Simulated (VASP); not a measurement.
# NdZn (Pm-3m) in VASP: notebook

The runs below take NdZn through single point, with r2SCAN.

Everything below comes from runs of VASP 6.6.1. Logs are shortened: lines on timing, memory, paths and dates and some standing lists are left out, and cuts for length are marked.

### 1 The cell of the first run

It takes space group Pm-3m (No. 221, cubic). Conventional cell: a = 3.719 Å, b = 3.719 Å, c = 3.719 Å, α = 90.00°, β = 90.00°, γ = 90.00°. Nd (site symmetry m-3m) has 8 Zn at 3.22 Å and 6 Nd at 3.72 Å within 4.2 Å. Within 4.2 Å of Zn (site symmetry m-3m) lie 8 Nd at 3.22 Å and 6 Zn at 3.72 Å.

### 2 Single point, r2SCAN, collinear spin, ferromagnetic start

The input, POSCAR:

```
NdZn
1.0
    3.7185935265      0.0000000000      0.0000000000
    0.0000000000      3.7185935265      0.0000000000
    0.0000000000      0.0000000000      3.7185935265
Nd Zn
1 1
Direct
    0.0000000000      0.0000000000      0.0000000000
    0.5000000000      0.5000000000      0.5000000000
```

The input, INCAR.step1:

```
SYSTEM = NdZn
PREC = Accurate
ENCUT = 520
ISMEAR = -1
SIGMA = 0.05
LREAL = .False.
LASPH = .True.
NELM = 150
ISPIN = 2
MAGMOM = 3 0
LMAXMIX = 6
NBANDS = 24
GGA = PE
ALGO = Normal
EDIFF = 1E-4
LWAVE = .True.
LCHARG = .False.
```

The input, INCAR.step2:

```
SYSTEM = NdZn
PREC = Accurate
ENCUT = 520
EDIFF = 1E-6
ISMEAR = -1
SIGMA = 0.05
LREAL = .False.
LASPH = .True.
NELM = 150
ALGO = Normal
ISIF = 2
LWAVE = .False.
LCHARG = .False.
ISPIN = 2
MAGMOM = 3 0
LORBIT = 11
LMAXMIX = 6
METAGGA = R2SCAN
LMIXTAU = .True.
NBANDS = 24
ISTART = 1
```

The input, KPOINTS:

```
Automatic mesh
0
Gamma
  9 9 9
  0 0 0
```

Potentials or basis: VASP PAW PBE potentials, release 64 (Nd, Zn).

Launch:

```console
> cat potpaw_PBE.64/Nd/POTCAR potpaw_PBE.64/Zn/POTCAR > POTCAR
> cp INCAR.step1 INCAR
> mpirun -np 1 vasp_std > vasp.out
> cp INCAR.step2 INCAR
> mpirun -np 1 vasp_std > vasp.out
```

OUTCAR:

```text
SYSTEM = NdZn
   PREC = Accurate
   ENCUT = 520
   EDIFF = 1E-6
   ISMEAR = -1
   LREAL = .False.
   LASPH = .True.
   NELM = 150
   ISIF = 2
   ISPIN = 2
   LORBIT = 11
   METAGGA = R2SCAN
   ISTART = 1

 ion  position               nearest neighbor table
   1  0.000  0.000  0.000-   2 3.22   2 3.22   2 3.22   2 3.22   2 3.22   2 3.22   2 3.22   2 3.22

   2  0.500  0.500  0.500-   1 3.22   1 3.22   1 3.22   1 3.22   1 3.22   1 3.22   1 3.22   1 3.22

  LATTYP: Found a simple cubic cell.
 ALAT       =     3.7185935265

  Lattice vectors:

 A1 = (   3.7185935265,   0.0000000000,   0.0000000000)
 A2 = (   0.0000000000,   3.7185935265,   0.0000000000)
 A3 = (   0.0000000000,   0.0000000000,   3.7185935265)

Analysis of symmetry for initial positions (statically):
=====================================================================
 Subroutine PRICEL returns:
 Original cell was already a primitive cell.

 Routine SETGRP: Setting up the symmetry group for a
 simple cubic supercell.

 Subroutine GETGRP returns: Found 48 space group operations
 (whereof 48 operations were pure point group operations)
 out of a pool of 48 trial point group operations.

The static configuration has the point symmetry O_h .

Analysis of symmetry for dynamics (positions and initial velocities):
=====================================================================
 Subroutine PRICEL returns:
 Original cell was already a primitive cell.

 Routine SETGRP: Setting up the symmetry group for a
 simple cubic supercell.

 Subroutine GETGRP returns: Found 48 space group operations
 (whereof 48 operations were pure point group operations)
 out of a pool of 48 trial point group operations.

The dynamic configuration has the point symmetry O_h .

Analysis of structural, dynamic, and magnetic symmetry:
=====================================================================
 Subroutine PRICEL returns:
 Original cell was already a primitive cell.

 Routine SETGRP: Setting up the symmetry group for a
 simple cubic supercell.

 Subroutine GETGRP returns: Found 48 space group operations
 (whereof 48 operations were pure point group operations)
 out of a pool of 48 trial point group operations.

The overall configuration has the point symmetry O_h .

 Subroutine INISYM returns: Found 48 space group operations
 (whereof 48 operations are pure point group operations),
 and found     1 'primitive' translations

----------------------------------------------------------------------------------------

                                     Primitive cell

  volume of cell :      51.4205

  direct lattice vectors                    reciprocal lattice vectors
     3.718593526  0.000000000  0.000000000     0.268918878  0.000000000  0.000000000
     0.000000000  3.718593526  0.000000000     0.000000000  0.268918878  0.000000000
     0.000000000  0.000000000  3.718593526     0.000000000  0.000000000  0.268918878

  length of vectors
     3.718593526  3.718593526  3.718593526     0.268918878  0.268918878  0.268918878

  position of ions in fractional coordinates (direct lattice)
     0.000000000  0.000000000  0.000000000
     0.500000000  0.500000000  0.500000000

  ion indices of the primitive-cell ions
   primitive index   ion index
                 1           1
                 2           2

----------------------------------------------------------------------------------------

 KPOINTS: Automatic mesh

Automatic generation of k-mesh.
 Grid dimensions read from file:
 generate k-points for:    9    9    9

 Generating k-lattice:

  Cartesian coordinates                     Fractional coordinates (reciprocal lattice)
     0.029879875  0.000000000  0.000000000     0.111111111  0.000000000  0.000000000
     0.000000000  0.029879875  0.000000000     0.000000000  0.111111111  0.000000000
     0.000000000  0.000000000  0.029879875     0.000000000  0.000000000  0.111111111

  Length of vectors
     0.029879875  0.029879875  0.029879875

  Shift w.r.t. Gamma in fractional coordinates (k-lattice)
     0.000000000  0.000000000  0.000000000

 Subroutine IBZKPT returns following result:
 ===========================================

 Found     35 irreducible k-points:

 Following reciprocal coordinates:
            Coordinates               Weight
  0.000000  0.000000  0.000000      1.000000
  0.111111  0.000000  0.000000      6.000000
  0.222222  0.000000  0.000000      6.000000
  0.333333  0.000000  0.000000      6.000000
  0.444444  0.000000  0.000000      6.000000
  0.111111  0.111111  0.000000     12.000000
[... 16 lines left out ...]
  0.333333  0.333333  0.111111     24.000000
  0.444444  0.333333  0.111111     48.000000
 [... further k-points ...]
   k-points           NKPTS =     35   k-points in BZ     NKDIM =     35   number of bands    NBANDS=     24
   number of dos      NEDOS =    301   number of ions     NIONS =      2
   total plane-waves  NPLWV =  21952
   dimension x,y,z NGX =    28 NGY =   28 NGZ =   28
   dimension x,y,z NGXF=    56 NGYF=   56 NGZF=   56
   ions per type =               1   1
   NGX,Y,Z   is equivalent  to a cutoff of  12.52, 12.52, 12.52 a.u.
   NGXF,Y,Z  is equivalent  to a cutoff of  25.04, 25.04, 25.04 a.u.
 SYSTEM =  NdZn
   PREC   = accura    normal or accurate (medium, high low for compatibility)
   ISTART =      1    job   : 0-new  1-cont  2-samecut
   ICHARG =      0    charge: 1-file 2-atom 10-const
   ISPIN  =      2    spin polarized calculation?
   LNONCOLLINEAR =      F non collinear calculations
   LSORBIT =      F    spin-orbit coupling
   LASPH  =      T    aspherical Exc in radial PAW
   ENCUT  =  520.0 eV  38.22 Ry    6.18 a.u.   6.91  6.91  6.91*2*pi/ulx,y,z
   NELM   =    150;   NELMIN=  2; NELMDL=  0     # of ELM steps
   EDIFF  = 0.1E-05   stopping-criterion for ELM
   LREAL  =      F    real-space projection
   EDIFFG = 0.1E-04   stopping-criterion for IOM
   NSW    =      0    number of steps for IOM
   IBRION =     -1    ionic relax: 0-MD 1-quasi-New 2-CG
   NFREE  =      0    steps in history (QN), initial steepest desc. (CG)
   ISIF   =      2    stress and relaxation
   ISYM   =      2    0-nonsym 1-usesym 2-fastsym
   POTIM  = 0.5000    time-step for ionic-motion
   TEBEG  =    0.0;   TEEND  =   0.0 temperature during run
   PSTRESS=    0.0 pullay stress
   NELECT =      26.0000    total number of electrons
   NUPDOWN=      -1.0000    fix difference up-down
   EMIN   =  10.00;   EMAX   =-10.00  energy-range for DOS
   EFERMI =   0.00;   METHOD = LEGACY
   ISMEAR =    -1;   SIGMA  =   0.05  broadening in eV -4-tet -1-fermi 0-gaus
   EFERMI_NEDOS =   21; number of points for ismear=-14 and -15
   IALGO  =     38    algorithm
   IMIX   =      4    mixing-type and parameters
     AMIX     =   0.40;   BMIX     =  1.00
     AMIX_MAG =   1.60;   BMIX_MAG =  1.00
  volume/ion in A,a.u.               =      25.71       173.50
  Fermi-wavevector in a.u.,A,eV,Ry     =   1.304229  2.464636 23.143696  1.701014
  Thomas-Fermi vector in A             =   2.435179
   LORBIT       =     11    0 simple, 1 ext, 2 COOP (PROOUT), +10 PAW based schemes
   METAGGA = R2SCAN    functional components
   LHFCALC =     F    Hartree Fock is set to
   AEXX    =    0.0000 exact exchange contribution
   IVDW    =     0    specifies the selected vdW correction
   LEPSILON=     F    determine dielectric tensor
   LRPA    =     F    only Hartree local field effects (RPA)
 spin polarized calculation
  energy-cutoff  :      520.00
  volume of cell :       51.42
 maximum number of plane-waves:      1409
 NGX is ok and might be reduce to    28
   NGX = 13   NGY = 13   NGZ = 13

 number of electron      26.0000045 magnetization       3.9128046

 Free energy of the ion-electron system (eV)
  ---------------------------------------------------
  ext. energy  EPLUGINS =         0.00000000
  ---------------------------------------------------
  free energy    TOTEN  =       -42.50859022 eV

  energy without entropy =      -42.44747286  energy(sigma->0) =      -42.47803154

 E-fermi :   3.7692     XC(G=0): -10.9261

 val. band max:        3.7686403944   @ k =   0.4444   0.1111   0.0000
 cond. band min:       3.7760891085   @ k =   0.4444   0.3333   0.1111
 fundamental gap:      0.0074487140
 Fermi energy:         3.7692232430

 spin component 1

 k-point     1 :       0.0000    0.0000    0.0000
  band No.  band energies     occupation
      1     -34.5429      1.00000
      2     -15.1212      1.00000
      3     -15.1199      1.00000
      4     -15.1199      1.00000
      5      -3.6109      1.00000
      6      -3.6109      1.00000
[... 16 lines left out ...]
     23       8.8872      0.00000
     24       8.8873      0.00000
[... 598 lines left out ...]
      2     -15.6258      1.00000
      3     -15.4845      1.00000
      4     -15.0916      1.00000
      5      -3.5465      1.00000
      6      -3.5239      1.00000
[... 16 lines left out ...]
     23       9.4412      0.00000
     24      10.1079      0.00000

 [... further k-points ...]

 spin component 2

 k-point     1 :       0.0000    0.0000    0.0000
  band No.  band energies     occupation
      1     -32.7086      1.00000
      2     -13.7407      1.00000
      3     -13.7407      1.00000
      4     -13.7405      1.00000
      5      -3.5823      1.00000
      6      -3.5823      1.00000
[... 16 lines left out ...]
     23       9.8767      0.00000
     24       9.8773      0.00000
[... 598 lines left out ...]
      2     -14.2793      1.00000
      3     -14.1254      1.00000
      4     -13.7010      1.00000
      5      -3.5253      1.00000
      6      -3.5013      1.00000
[... 16 lines left out ...]
     23      10.1674      0.00000
     24      11.2173      0.00000

 [... further k-points ...]
[... 5 lines left out ...]
  --------------------------------------------------------------------------------------
  -------------------------------------------------------------------------------------
  Total        0.0478245      0.0478245      0.0478245      0.0000000     -0.0000000      0.0000000
  in kB        1.4901318      1.4901318      1.4901318      0.0000000     -0.0000000      0.0000000
  external PRESSURE =       1.4901318 kB  Pullay stress =       0.0000000 kB

 VOLUME and BASIS-vectors are now :
 -----------------------------------------------------------------------------
  energy-cutoff  :      520.00
  volume of cell :       51.42
      direct lattice vectors                 reciprocal lattice vectors
     3.718593526  0.000000000  0.000000000     0.268918878  0.000000000  0.000000000
     0.000000000  3.718593526  0.000000000     0.000000000  0.268918878  0.000000000
     0.000000000  0.000000000  3.718593526     0.000000000  0.000000000  0.268918878

 POSITION                                       TOTAL-FORCE (eV/Angst)
 -----------------------------------------------------------------------------------
      0.00000      0.00000      0.00000         0.000000      0.000000      0.000000
      1.85930      1.85930      1.85930         0.000000      0.000000      0.000000
 -----------------------------------------------------------------------------------
    total drift:                                0.000000      0.000000      0.000000

  FREE ENERGIE OF THE ION-ELECTRON SYSTEM (eV)
  ---------------------------------------------------
  free  energy   TOTEN  =       -42.5085902187 eV

  energy  without entropy=      -42.4474728611  energy(sigma->0) =      -42.47803154

 total charge

# of ion       s       p       d       f       tot
--------------------------------------------------
    1        2.024   5.391   0.434   3.376  11.225
    2        0.705   0.373   9.693   0.000  10.771
--------------------------------------------------
tot          2.729   5.764  10.127   3.376  21.996

 magnetization (x)

# of ion       s       p       d       f       tot
--------------------------------------------------
    1       -0.017  -0.245   0.113   3.344   3.195
    2       -0.018   0.033   0.006   0.000   0.021
--------------------------------------------------
tot         -0.035  -0.212   0.119   3.344   3.216
```

It took 3.4 min on 1 thread of Intel Xeon 6975P-C (Granite Rapids), shared host; peak memory 0.24 GiB.

What came out:

```yaml
Free_energy: -42.5086 eV
Pressure: 0.1 GPa
Net_moment: 3.91 μB per cell
Site_moments: Nd +3.19; Zn +0.02 μB
Valence_electrons_inside_the_program's_atomic_spheres: Nd 11.22; Zn 10.77
```

Caveat: the magnetic or orbital state may not be the lowest; the PAW data sets were made with another functional, which shifts forces and pressure a little; spin-orbit coupling is left out, which moves the levels of the heavy elements; semilocal functionals describe open f shells poorly, which spoils levels, moments and volumes. The state reached can hang on the start; a lower one may exist.

### 3 Single point, r2SCAN, collinear spin, ferromagnetic start

This run uses another cell than the first one, of 25.95 Å³/atom.

The input, POSCAR:

```
NdZn
1.0
    3.7299749586      0.0000000000      0.0000000000
    0.0000000000      3.7299749586      0.0000000000
    0.0000000000      0.0000000000      3.7299749586
Nd Zn
1 1
Direct
    0.0000000000      0.0000000000      0.0000000000
    0.5000000000      0.5000000000      0.5000000000
```

INCAR.step1 is that of step 2.

Edit INCAR.step2 of step 2 so:

```diff
@@ -12,3 +12,3 @@
 LWAVE = .False.
-LCHARG = .False.
+LCHARG = .True.
 ISPIN = 2
@@ -19,2 +19,4 @@
 LMIXTAU = .True.
+LELF = .True.
+LVHAR = .True.
 NBANDS = 24
```

KPOINTS is that of step 2.

Potentials or basis: VASP PAW PBE potentials, release 64 (Nd, Zn).

Launch:

```console
> cat potpaw_PBE.64/Nd/POTCAR potpaw_PBE.64/Zn/POTCAR > POTCAR
> cp INCAR.step1 INCAR
> mpirun -np 1 vasp_std > vasp.out
> cp INCAR.step2 INCAR
> mpirun -np 1 vasp_std > vasp.out
```

OUTCAR:

```text
SYSTEM = NdZn
   PREC = Accurate
   ENCUT = 520
   EDIFF = 1E-6
   ISMEAR = -1
   LREAL = .False.
   LASPH = .True.
   NELM = 150
   ISIF = 2
   ISPIN = 2
   LORBIT = 11
   METAGGA = R2SCAN
   ISTART = 1

 ion  position               nearest neighbor table
   1  0.000  0.000  0.000-   2 3.23   2 3.23   2 3.23   2 3.23   2 3.23   2 3.23   2 3.23   2 3.23

   2  0.500  0.500  0.500-   1 3.23   1 3.23   1 3.23   1 3.23   1 3.23   1 3.23   1 3.23   1 3.23

  LATTYP: Found a simple cubic cell.
 ALAT       =     3.7299749586

  Lattice vectors:

 A1 = (   3.7299749586,   0.0000000000,   0.0000000000)
 A2 = (   0.0000000000,   3.7299749586,   0.0000000000)
 A3 = (   0.0000000000,   0.0000000000,   3.7299749586)

Analysis of symmetry for initial positions (statically):
=====================================================================
 Subroutine PRICEL returns:
 Original cell was already a primitive cell.

 Routine SETGRP: Setting up the symmetry group for a
 simple cubic supercell.

 Subroutine GETGRP returns: Found 48 space group operations
 (whereof 48 operations were pure point group operations)
 out of a pool of 48 trial point group operations.

The static configuration has the point symmetry O_h .

Analysis of symmetry for dynamics (positions and initial velocities):
=====================================================================
 Subroutine PRICEL returns:
 Original cell was already a primitive cell.

 Routine SETGRP: Setting up the symmetry group for a
 simple cubic supercell.

 Subroutine GETGRP returns: Found 48 space group operations
 (whereof 48 operations were pure point group operations)
 out of a pool of 48 trial point group operations.

The dynamic configuration has the point symmetry O_h .

Analysis of structural, dynamic, and magnetic symmetry:
[... 143 lines left out ...]
  energy-cutoff  :      520.00
  volume of cell :       51.89
 maximum number of plane-waves:      1414
 NGX is ok and might be reduce to    28
   NGX = 13   NGY = 13   NGZ = 13

 number of electron      26.0000051 magnetization       3.9150562

 Free energy of the ion-electron system (eV)
  ---------------------------------------------------
  ext. energy  EPLUGINS =         0.00000000
  ---------------------------------------------------
  free energy    TOTEN  =       -42.50848307 eV

  energy without entropy =      -42.44716027  energy(sigma->0) =      -42.47782167

 E-fermi :   3.7175     XC(G=0): -10.8788

 val. band max:        3.7149097376   @ k =   0.4444   0.1111   0.0000
 cond. band min:       3.7210943954   @ k =   0.4444   0.3333   0.1111
 fundamental gap:      0.0061846579
 Fermi energy:         3.7175259367

 spin component 1

 k-point     1 :       0.0000    0.0000    0.0000
  band No.  band energies     occupation
      1     -34.6029      1.00000
      2     -15.1878      1.00000
      3     -15.1865      1.00000
      4     -15.1865      1.00000
      5      -3.6496      1.00000
      6      -3.6496      1.00000
[... 637 lines left out ...]
     23       9.3331      0.00000
     24      10.0026      0.00000

 [... further k-points ...]

 spin component 2

 k-point     1 :       0.0000    0.0000    0.0000
  band No.  band energies     occupation
      1     -32.7670      1.00000
      2     -13.8069      1.00000
      3     -13.8069      1.00000
      4     -13.8067      1.00000
      5      -3.6219      1.00000
      6      -3.6219      1.00000
[... 637 lines left out ...]
     23      10.0617      0.00000
     24      11.1077      0.00000

 [... further k-points ...]
[... 5 lines left out ...]
  --------------------------------------------------------------------------------------
  -------------------------------------------------------------------------------------
  Total       -0.0770130     -0.0770130     -0.0770130     -0.0000000     -0.0000000      0.0000000
  in kB       -2.3777005     -2.3777005     -2.3777005     -0.0000000     -0.0000000      0.0000000
  external PRESSURE =      -2.3777005 kB  Pullay stress =       0.0000000 kB

 VOLUME and BASIS-vectors are now :
 -----------------------------------------------------------------------------
  energy-cutoff  :      520.00
  volume of cell :       51.89
      direct lattice vectors                 reciprocal lattice vectors
     3.729974959  0.000000000  0.000000000     0.268098315  0.000000000  0.000000000
     0.000000000  3.729974959  0.000000000     0.000000000  0.268098315  0.000000000
     0.000000000  0.000000000  3.729974959     0.000000000  0.000000000  0.268098315

 POSITION                                       TOTAL-FORCE (eV/Angst)
 -----------------------------------------------------------------------------------
      0.00000      0.00000      0.00000         0.000000      0.000000      0.000000
      1.86499      1.86499      1.86499         0.000000      0.000000      0.000000
 -----------------------------------------------------------------------------------
    total drift:                                0.000000      0.000000      0.000000

  FREE ENERGIE OF THE ION-ELECTRON SYSTEM (eV)
  ---------------------------------------------------
  free  energy   TOTEN  =       -42.5084830705 eV

  energy  without entropy=      -42.4471602668  energy(sigma->0) =      -42.47782167

 total charge

# of ion       s       p       d       f       tot
--------------------------------------------------
    1        2.024   5.393   0.427   3.380  11.224
    2        0.703   0.370   9.694   0.000  10.766
--------------------------------------------------
tot          2.727   5.763  10.121   3.380  21.990

 magnetization (x)

# of ion       s       p       d       f       tot
--------------------------------------------------
    1       -0.017  -0.246   0.111   3.349   3.197
    2       -0.018   0.033   0.005   0.000   0.021
--------------------------------------------------
tot         -0.035  -0.212   0.116   3.349   3.218
```

Run time: 2.8 min. Hardware: 1 thread of Intel Xeon 6975P-C (Granite Rapids), shared host; peak memory 0.24 GiB.

What came out:

| Property | Result |
| --- | --- |
| Free energy | -42.5085 eV |
| Pressure | -0.2 GPa |
| Net moment | 3.92 μB per cell |
| Site moments | Nd +3.20; Zn +0.02 μB |
| Valence electrons inside the program's atomic spheres | Nd 11.22; Zn 10.77 |

Caveat: the magnetic or orbital state may not be the lowest; the PAW data sets were made with another functional, which shifts forces and pressure a little; spin-orbit coupling is left out, which moves the levels of the heavy elements; semilocal functionals describe open f shells poorly, which spoils levels, moments and volumes.
